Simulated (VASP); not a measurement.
# CaGe2Pd2 (I4/mmm) in VASP: a series of runs

Runs on CaGe2Pd2. Level: PBEsol. Tasks: single point.

Program: VASP 6.6.1. These are calculated values, not measurements. Logs are shortened: lines on timing, memory, paths and dates and some standing lists are left out, and cuts for length are marked.

### 1 The cell of the first run

The structure is tetragonal, space group I4/mmm (No. 139). The conventional cell has a = 4.268 Å, b = 4.268 Å, c = 10.104 Å, α = 90.00°, β = 90.00°, γ = 90.00°. Within 4.3 Å of Ca (site symmetry 4/mmm) lie 10 Ge at 3.27 to 3.80 Å and 8 Pd at 3.31 Å and 4 Ca at 4.27 Å. Within 3.3 Å of Ge (site symmetry 4mm) lie 4 Pd at 2.49 Å and 1 Ge at 2.50 Å and 4 Ca at 3.27 Å. Pd (site symmetry -4m2) has 4 Ge at 2.49 Å and 4 Pd at 3.02 Å and 4 Ca at 3.31 Å within 3.4 Å.

### 2 Single point, PBEsol

File INCAR:

```
PREC = Accurate
ENCUT = 500
EDIFF = 1E-6
ISMEAR = 0
SIGMA = 0.1
LREAL = False
LASPH = True
NELM = 120
ALGO = Normal
ISIF = 2
LWAVE = False
LCHARG = False
GGA = PS
NBANDS = 37
GGA_COMPAT = False
```

File KPOINTS:

```
Automatic mesh
0
Gamma
  12 12 12
```

File POSCAR:

```
CaGe2Pd2
1.0
   -2.1338545306      2.1338545306      5.0519903026
    2.1338545306     -2.1338545306      5.0519903026
    2.1338545306      2.1338545306     -5.0519903026
Ca Ge Pd
1 2 2
Direct
    0.0000000000      0.0000000000      0.0000000000
    0.3763679125      0.3763679125      0.0000000000
    0.6236320875      0.6236320875      0.0000000000
    0.7500000000      0.2500000000      0.5000000000
    0.2500000000      0.7500000000      0.5000000000
```

Potentials or basis: VASP PAW PBE potentials, release 64 (Ca_sv, Ge_d, Pd).

The run is started by

```bash
$ cat potpaw_PBE.64/Ca_sv/POTCAR potpaw_PBE.64/Ge_d/POTCAR potpaw_PBE.64/Pd/POTCAR > POTCAR
$ mpirun -np 1 vasp_std > vasp.out
```

OUTCAR:

```text
PREC = Accurate
   ENCUT = 500
   EDIFF = 1E-6
   ISMEAR = 0
   LREAL = False
   LASPH = True
   NELM = 120
   ISIF = 2
   GGA = PS

 ion  position               nearest neighbor table
   1  0.000  0.000  0.000-   4 3.31   5 3.31   4 3.31   5 3.31   4 3.31   5 3.31   4 3.31   5 3.31

   2  0.376  0.376  0.000-   5 2.49   4 2.49   4 2.49   5 2.49   3 2.50
   3  0.624  0.624  0.000-   5 2.49   4 2.49   4 2.49   5 2.49   2 2.50
   4  0.750  0.250  0.500-   2 2.49   3 2.49   2 2.49   3 2.49   5 3.02   5 3.02   5 3.02   5 3.02
                             1 3.31   1 3.31   1 3.31   1 3.31
   5  0.250  0.750  0.500-   2 2.49   3 2.49   2 2.49   3 2.49   4 3.02   4 3.02   4 3.02   4 3.02
                             1 3.31   1 3.31   1 3.31   1 3.31

  LATTYP: Found a body centered tetragonal cell.
 ALAT       =     4.2677090612
 C/A-ratio  =     2.3675420373

  Lattice vectors:

 A1 = (  -2.1338545306,   2.1338545306,   5.0519903026)
 A2 = (   2.1338545306,  -2.1338545306,   5.0519903026)
 A3 = (   2.1338545306,   2.1338545306,  -5.0519903026)

Analysis of symmetry for initial positions (statically):
=====================================================================
 Subroutine PRICEL returns:
 Original cell was already a primitive cell.

 Routine SETGRP: Setting up the symmetry group for a
 body centered tetragonal supercell.

 Subroutine GETGRP returns: Found 16 space group operations
 (whereof 16 operations were pure point group operations)
 out of a pool of 16 trial point group operations.

The static configuration has the point symmetry D_4h.

Analysis of symmetry for dynamics (positions and initial velocities):
=====================================================================
 Subroutine PRICEL returns:
 Original cell was already a primitive cell.

 Routine SETGRP: Setting up the symmetry group for a
 body centered tetragonal supercell.

 Subroutine GETGRP returns: Found 16 space group operations
 (whereof 16 operations were pure point group operations)
 out of a pool of 16 trial point group operations.

The dynamic configuration has the point symmetry D_4h.

 Subroutine INISYM returns: Found 16 space group operations
 (whereof 16 operations are pure point group operations),
 and found     1 'primitive' translations

----------------------------------------------------------------------------------------

[... 98 lines left out ...]
   EDIFF  = 0.1E-05   stopping-criterion for ELM
   LREAL  =      F    real-space projection
   EDIFFG = 0.1E-04   stopping-criterion for IOM
   NSW    =      0    number of steps for IOM
   IBRION =     -1    ionic relax: 0-MD 1-quasi-New 2-CG
   NFREE  =      0    steps in history (QN), initial steepest desc. (CG)
   ISIF   =      2    stress and relaxation
   ISYM   =      2    0-nonsym 1-usesym 2-fastsym
   POTIM  = 0.5000    time-step for ionic-motion
   TEBEG  =    0.0;   TEEND  =   0.0 temperature during run
   PSTRESS=    0.0 pullay stress
   NELECT =      58.0000    total number of electrons
   NUPDOWN=      -1.0000    fix difference up-down
   EMIN   =  10.00;   EMAX   =-10.00  energy-range for DOS
   EFERMI =   0.00;   METHOD = LEGACY
   ISMEAR =     0;   SIGMA  =   0.10  broadening in eV -4-tet -1-fermi 0-gaus
   EFERMI_NEDOS =   21; number of points for ismear=-14 and -15
   IALGO  =     38    algorithm
   IMIX   =      4    mixing-type and parameters
     AMIX     =   0.40;   BMIX     =  1.00
     AMIX_MAG =   1.60;   BMIX_MAG =  1.00
  volume/ion in A,a.u.               =      18.40       124.19
  Fermi-wavevector in a.u.,A,eV,Ry     =   1.403676  2.652562 26.807634  1.970306
  Thomas-Fermi vector in A             =   2.526314
   LORBIT       =      0    0 simple, 1 ext, 2 COOP (PROOUT), +10 PAW based schemes
   GGA     = PS    functional components
   LHFCALC =     F    Hartree Fock is set to
   AEXX    =    0.0000 exact exchange contribution
   IVDW    =     0    specifies the selected vdW correction
   LEPSILON=     F    determine dielectric tensor
   LRPA    =     F    only Hartree local field effects (RPA)
 non-spin polarized calculation
 Gauss-broadening in eV      SIGMA  =   0.10
  energy-cutoff  :      500.00
  volume of cell :       92.01
 maximum number of plane-waves:      2356
 NGX is ok and might be reduce to    48
   NGX = 21   NGY = 21   NGZ = 21

 number of electron      58.0000009 magnetization

 Free energy of the ion-electron system (eV)
  ---------------------------------------------------
  ext. energy  EPLUGINS =         0.00000000
  ---------------------------------------------------
  free energy    TOTEN  =       -27.64480325 eV

  energy without entropy =      -27.63017860  energy(sigma->0) =      -27.63749092

 E-fermi :   7.0315     XC(G=0): -11.4875

 val. band max:        7.0292008460   @ k =  -0.3333   0.4167   0.1667
 cond. band min:       7.0358583086   @ k =   0.5000   0.2500   0.0833
 fundamental gap:      0.0066574626
 Fermi energy:         7.0315437813

 k-point     1 :       0.0000    0.0000    0.0000
  band No.  band energies     occupation
      1     -33.6430      2.00000
      2     -17.4647      2.00000
      3     -17.3940      2.00000
      4     -17.3940      2.00000
      5     -17.3380      2.00000
      6     -17.3310      2.00000
[... 949 lines left out ...]
     36      11.7934      0.00000
     37      12.4131      0.00000

 [... further k-points ...]

------------------------ aborting loop because EDIFF is reached ----------------------------------------

  FORCE on cell =-STRESS in cart. coord.  units (eV):
  Direction    XX          YY          ZZ          XY          YZ          ZX
  --------------------------------------------------------------------------------------
  -------------------------------------------------------------------------------------
  Total        0.0400374      0.0400374      0.0338987      0.0000000     -0.0000000      0.0000000
  in kB        0.6971462      0.6971462      0.5902576      0.0000000     -0.0000000      0.0000000
  external PRESSURE =       0.6615167 kB  Pullay stress =       0.0000000 kB

 VOLUME and BASIS-vectors are now :
 -----------------------------------------------------------------------------
  energy-cutoff  :      500.00
  volume of cell :       92.01
      direct lattice vectors                 reciprocal lattice vectors
    -2.133854531  2.133854531  5.051990303     0.000000000  0.234317754  0.098970895
     2.133854531 -2.133854531  5.051990303     0.234317754  0.000000000  0.098970895
     2.133854531  2.133854531 -5.051990303     0.234317754  0.234317754  0.000000000

 POSITION                                       TOTAL-FORCE (eV/Angst)
 -----------------------------------------------------------------------------------
      0.00000      0.00000      0.00000        -0.000000     -0.000000      0.000000
      0.00000      0.00000      3.80281         0.000000      0.000000     -0.002991
      0.00000      0.00000      6.30117        -0.000000     -0.000000      0.002991
      0.00000      2.13385      2.52600        -0.000000     -0.000000      0.000000
      2.13385      0.00000      2.52600        -0.000000     -0.000000      0.000000
 -----------------------------------------------------------------------------------
    total drift:                                0.000000     -0.000000      0.000000

  FREE ENERGIE OF THE ION-ELECTRON SYSTEM (eV)
  ---------------------------------------------------
  free  energy   TOTEN  =       -27.6448032473 eV

  energy  without entropy=      -27.6301785987  energy(sigma->0) =      -27.63749092
```

Wall time 27 min (1 thread of Intel Xeon 8259CL, shared host); peak memory 0.69 GiB.

What came out:

- Free energy: -27.6448 eV
- Pressure: 0.1 GPa
- Band gap on the k mesh: zero (bands 29 and 30 overlap by 1.79 eV)

Forces in eV/Å, atoms in the order of the input:
```
Ca   0.000  0.000  0.000
Ge   0.000  0.000 -0.003
Ge   0.000  0.000  0.003
Pd   0.000  0.000  0.000
Pd   0.000  0.000  0.000
```

Levels at points of the mesh, in eV from the Fermi level:
| k point | band 25 | band 26 | band 27 | band 28 | band 29 | band 30 | band 31 | band 32 | band 33 | band 34 |
| --- | --- | --- | --- | --- | --- | --- | --- | --- | --- | --- |
| (0.00, 0.00, 0.00) | -2.34 | -2.01 | -1.45 | -0.68 | -0.68 | 1.01 | 1.84 | 1.84 | 3.11 | 3.71 |
| (0.50, 0.00, 0.00) | -3.24 | -3.22 | -2.57 | -1.47 | 0.32 | 1.75 | 2.33 | 2.82 | 3.41 | 3.57 |
| (0.50, 0.50, 0.00) | -2.84 | -2.64 | -2.62 | -1.88 | -0.87 | -0.50 | -0.49 | 2.87 | 4.07 | 4.42 |
| (0.50, 0.50, 0.50) | -2.34 | -1.45 | -1.09 | -1.09 | 1.05 | 1.62 | 2.80 | 3.06 | 3.56 | 3.75 |

Caveat: the PAW data sets were made with another functional, which shifts forces and pressure a little.

### 3 Single point, PBEsol

File INCAR:

```
SYSTEM = CaGe2Pd2
ALGO = Normal
EDIFF = 1E-6
ENCUT = 500
GGA = PS
GGA_COMPAT = .FALSE.
ISIF = 2
ISMEAR = 0
LASPH = .TRUE.
LCHARG = .TRUE.
LELF = .TRUE.
LREAL = .FALSE.
LVHAR = .TRUE.
LWAVE = .FALSE.
NBANDS = 37
NELM = 120
PREC = Accurate
SIGMA = 0.1
```

File KPOINTS:

```
k-points
0
G
  12 12 12
  0 0 0
```

POSCAR is that of step 2.

Potentials or basis: VASP PAW PBE potentials, release 64 (Ca_sv, Ge_d, Pd).

The run is started by

```bash
$ cat potpaw_PBE.64/Ca_sv/POTCAR potpaw_PBE.64/Ge_d/POTCAR potpaw_PBE.64/Pd/POTCAR > POTCAR
$ mpirun -np 1 vasp_std > vasp.out
```

Wall time 24 min (1 thread of Intel Xeon 8259CL, shared host); peak memory 0.69 GiB.

It converged, with:

```
Free energy            : -27.6448 eV
Pressure               : 0.1 GPa
Band gap on the k mesh : zero (bands 29 and 30 overlap by 1.79 eV)
```

Forces in eV/Å, atoms in the order of the input:
```
Ca   0.000  0.000  0.000
Ge   0.000  0.000 -0.003
Ge   0.000  0.000  0.003
Pd   0.000  0.000  0.000
Pd   0.000  0.000  0.000
```

Levels at points of the mesh, in eV from the Fermi level:
```
           k point  band 25  band 26  band 27  band 28  band 29  band 30  band 31  band 32  band 33  band 34
(0.00, 0.00, 0.00)    -2.34    -2.01    -1.45    -0.68    -0.68     1.01     1.84     1.84     3.11     3.71
(0.50, 0.00, 0.00)    -3.24    -3.22    -2.57    -1.47     0.32     1.75     2.33     2.82     3.41     3.57
(0.50, 0.50, 0.00)    -2.84    -2.64    -2.62    -1.88    -0.87    -0.50    -0.49     2.87     4.07     4.42
(0.50, 0.50, 0.50)    -2.34    -1.45    -1.09    -1.09     1.05     1.62     2.80     3.06     3.56     3.75
```

Caveat: the PAW data sets were made with another functional, which shifts forces and pressure a little.
